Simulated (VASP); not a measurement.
# LuAs in VASP: single point with PBEsol

Aim: the single point of LuAs with PBEsol.

Everything below comes from runs of VASP 6.6.1. Logs are shortened: lines on timing, memory, paths and dates and some standing lists are left out, and cuts for length are marked.

## 1. The cell of the first run

The cell holds a slab with vacuum, 6 atoms: a = 4.014 Å, b = 4.014 Å, c = 22.193 Å, α = 90.00°, β = 90.00°, γ = 60.00°.

## 2. Single point, PBEsol

INCAR

```
PREC = Accurate
ENCUT = 520
EDIFF = 1E-7
ISMEAR = -1
SIGMA = 0.1
LREAL = F
LASPH = T
NELM = 60
ALGO = Normal
ISIF = 2
LWAVE = F
LCHARG = F
LDIPOL = T
IDIPOL = 3
DIPOL = 0.5 0.5 0.497
GGA = PS
NBANDS = 54
```

KPOINTS

```
regular mesh
0
Gamma
  5 5 1
```

POSCAR

```
LuAs
1.0
    4.0138078513      0.0000000000      0.0000000000
    2.0069039256      3.4760595651      0.0000000000
    0.0000000000      0.0000000000     22.1931509676
Lu As
3 3
Direct
    0.6666666667      0.6666666667      0.3892475749
    0.0000000000      1.0000000000      0.5317282567
    0.3333333333      0.3333333333      0.6725254018
    0.0000000000      0.0000000000      0.3154126248
    0.3333333333      0.3333333333      0.4630825250
    0.6666666667      0.6666666667      0.6084254457
```

Potentials or basis: VASP PAW PBE potentials, release 64 (Lu, As).

On the command line:

```console
cat potpaw_PBE.64/Lu/POTCAR potpaw_PBE.64/As/POTCAR > POTCAR
mpirun -np 1 vasp_std > vasp.out
```

OUTCAR:

```text
PREC = Accurate
   ENCUT = 520
   EDIFF = 1E-7
   ISMEAR = -1
   LREAL = F
   LASPH = T
   NELM = 60
   ISIF = 2
   GGA = PS

 ion  position               nearest neighbor table
   1  0.667  0.667  0.389-   5 2.84   4 2.84   5 2.84   4 2.84   4 2.84   5 2.84
   2  0.000  0.000  0.532-   5 2.77   5 2.77   5 2.77   6 2.88   6 2.88   6 2.88
   3  0.333  0.333  0.673-   6 2.72   6 2.72   6 2.72
   4  0.000  0.000  0.315-   1 2.84   1 2.84   1 2.84
   5  0.333  0.333  0.463-   2 2.77   2 2.77   2 2.77   1 2.84   1 2.84   1 2.84
   6  0.667  0.667  0.608-   3 2.72   3 2.72   3 2.72   2 2.88   2 2.88   2 2.88

  LATTYP: Found a hexagonal cell.
 ALAT       =     4.0138078512
 C/A-ratio  =     5.5292011452

  Lattice vectors:

 A1 = (  -2.0069039256,  -3.4760595651,   0.0000000000)
 A2 = (   4.0138078513,   0.0000000000,   0.0000000000)
 A3 = (   0.0000000000,   0.0000000000,  22.1931509676)

Analysis of symmetry for initial positions (statically):
=====================================================================
 Subroutine PRICEL returns:
 Original cell was already a primitive cell.

 Routine SETGRP: Setting up the symmetry group for a
 hexagonal supercell.

 Subroutine GETGRP returns: Found  6 space group operations
 (whereof  6 operations were pure point group operations)
 out of a pool of 24 trial point group operations.

The static configuration has the point symmetry C_3v.

Analysis of symmetry for dynamics (positions and initial velocities):
=====================================================================
 Subroutine PRICEL returns:
 Original cell was already a primitive cell.

 Routine SETGRP: Setting up the symmetry group for a
 hexagonal supercell.

 Subroutine GETGRP returns: Found  6 space group operations
 (whereof  6 operations were pure point group operations)
 out of a pool of 24 trial point group operations.

The dynamic configuration has the point symmetry C_3v.

 Subroutine INISYM returns: Found  6 space group operations
 (whereof  6 operations are pure point group operations),
 and found     1 'primitive' translations

----------------------------------------------------------------------------------------

                                     Primitive cell

  volume of cell :     309.6441

  direct lattice vectors                    reciprocal lattice vectors
     4.013807851  0.000000000  0.000000000     0.249139978 -0.143841033  0.000000000
     2.006903926  3.476059565  0.000000000     0.000000000  0.287682067  0.000000000
[... 83 lines left out ...]
   PSTRESS=    0.0 pullay stress
   NELECT =      90.0000    total number of electrons
   NUPDOWN=      -1.0000    fix difference up-down
   EMIN   =  10.00;   EMAX   =-10.00  energy-range for DOS
   EFERMI =   0.00;   METHOD = LEGACY
   ISMEAR =    -1;   SIGMA  =   0.10  broadening in eV -4-tet -1-fermi 0-gaus
   EFERMI_NEDOS =   21; number of points for ismear=-14 and -15
   IALGO  =     38    algorithm
   IMIX   =      4    mixing-type and parameters
     AMIX     =   0.40;   BMIX     =  1.00
     AMIX_MAG =   1.60;   BMIX_MAG =  1.00
  volume/ion in A,a.u.               =      51.61       348.26
  Fermi-wavevector in a.u.,A,eV,Ry     =   1.084430  2.049275 16.000286  1.175988
  Thomas-Fermi vector in A             =   2.220520
   LORBIT       =      0    0 simple, 1 ext, 2 COOP (PROOUT), +10 PAW based schemes
   GGA     = PS    functional components
   LHFCALC =     F    Hartree Fock is set to
   AEXX    =    0.0000 exact exchange contribution
   IVDW    =     0    specifies the selected vdW correction
   LEPSILON=     F    determine dielectric tensor
   LRPA    =     F    only Hartree local field effects (RPA)
 non-spin polarized calculation
  energy-cutoff  :      520.00
  volume of cell :      309.64
 maximum number of plane-waves:      8375
 NGX is ok and might be reduce to    30
   NGX = 15   NGY = 15   NGZ = 83

 number of electron      90.0000008 magnetization

 dipolmoment           0.000000      0.000000     -0.159095 electrons x Angstroem

 Free energy of the ion-electron system (eV)
  ---------------------------------------------------
  ext. energy  EPLUGINS =         0.00000000
  ---------------------------------------------------
  free energy    TOTEN  =       -34.51491433 eV

  energy without entropy =      -34.31526776  energy(sigma->0) =      -34.41509104

 E-fermi :  -0.9719     XC(G=0):  -5.7092

 val. band max:       -0.9746694662   @ k =   0.4000   0.2000   0.0000
 cond. band min:      -0.9710546694   @ k =   0.4000   0.0000   0.0000
 fundamental gap:      0.0036147968
 Fermi energy:        -0.9718814630

 k-point     1 :       0.0000    0.0000    0.0000
  band No.  band energies     occupation
      1     -58.1529      2.00000
      2     -57.1940      2.00000
      3     -56.6522      2.00000
      4     -28.9160      2.00000
      5     -28.7402      2.00000
      6     -28.7402      2.00000
[... 274 lines left out ...]
     53       2.7826      0.00000
     54       2.8444      0.00000

------------------------ aborting loop because EDIFF is reached ----------------------------------------

 vacuum level on the upper side and lower side of the slab       (xc-potential included)        -1.244         0.856

  FORCE on cell =-STRESS in cart. coord.  units (eV):
  Direction    XX          YY          ZZ          XY          YZ          ZX
  --------------------------------------------------------------------------------------
  -------------------------------------------------------------------------------------
  Total       -3.0853444     -3.0853444     -0.0325224      0.0000000      0.0000000     -0.0000000
  in kB      -15.9643586    -15.9643586     -0.1682793      0.0000000      0.0000000     -0.0000000
  external PRESSURE =     -10.6989988 kB  Pullay stress =       0.0000000 kB

 VOLUME and BASIS-vectors are now :
 -----------------------------------------------------------------------------
  energy-cutoff  :      520.00
  volume of cell :      309.64
      direct lattice vectors                 reciprocal lattice vectors
     4.013807851  0.000000000  0.000000000     0.249139978 -0.143841033  0.000000000
     2.006903926  3.476059565  0.000000000     0.000000000  0.287682067  0.000000000
     0.000000000  0.000000000 22.193150968     0.000000000  0.000000000  0.045058946

 POSITION                                       TOTAL-FORCE (eV/Angst)
 -----------------------------------------------------------------------------------
      4.01381      2.31737      8.63863        -0.000000     -0.000000     -0.243047
      0.00000      0.00000     11.80073        -0.000000      0.000000      0.005053
      2.00690      1.15869     14.92546         0.000000     -0.000000      0.049046
      0.00000      0.00000      7.00000        -0.000000     -0.000000      0.161739
      2.00690      1.15869     10.27726        -0.000000     -0.000000      0.058513
      4.01381      2.31737     13.50288        -0.000000     -0.000000     -0.031304
 -----------------------------------------------------------------------------------
    total drift:                                0.000001      0.000000     -0.003226

  FREE ENERGIE OF THE ION-ELECTRON SYSTEM (eV)
  ---------------------------------------------------
  free  energy   TOTEN  =       -34.5149143264 eV

  energy  without entropy=      -34.3152677635  energy(sigma->0) =      -34.41509104

 vacuum level on the upper side and lower side of the slab         2.626         4.774
```

OSZICAR:

```text
N       E                     dE             d eps       ncg     rms          rms(c)
DAV:   1     0.113076469724E+04    0.11308E+04   -0.33124E+04   766   0.447E+03
DAV:   2     0.175303937371E+03   -0.95546E+03   -0.91027E+03   692   0.113E+03
DAV:   3    -0.906552376832E+01   -0.18437E+03   -0.17927E+03   594   0.251E+02
[... 22 lines left out ...]
DAV:  26    -0.345149135840E+02   -0.16629E-05   -0.16043E-07   456   0.208E-03    0.333E-04
DAV:  27    -0.345149138713E+02   -0.28732E-06   -0.27874E-08   408   0.113E-03    0.369E-04
DAV:  28    -0.345149141448E+02   -0.27341E-06   -0.41643E-08   400   0.756E-04    0.166E-04
DAV:  29    -0.345149142737E+02   -0.12899E-06   -0.12749E-08   384   0.833E-04    0.130E-04
DAV:  30    -0.345149143264E+02   -0.52642E-07   -0.90023E-09   384   0.398E-04
   1 F= -.34514914E+02 E0= -.34415091E+02  d E =-.199647E+00
```

It took 4.9 min on 1 thread of Intel Xeon Platinum 8259CL at 2.50GHz (Skylake/Cascade Lake), shared host; peak memory 0.42 GiB.

Results:

- Free energy: -34.5149 eV
- Largest force: 0.243 eV/Å
- Band gap on the k mesh: zero (bands 45 and 46 overlap by 0.52 eV)

Forces in eV/Å, atoms in the order of the input:
```
Lu   0.000  0.000 -0.243
Lu   0.000  0.000  0.005
Lu   0.000  0.000  0.049
As   0.000  0.000  0.162
As   0.000  0.000  0.059
As   0.000  0.000 -0.031
```

Caveat: the k points lie up to 0.36 Å⁻¹ apart, too coarse for converged energies and pressures of a metal; the PAW data sets were made with another functional, which shifts forces and pressure a little; spin-orbit coupling is left out, which moves the levels of the heavy elements.
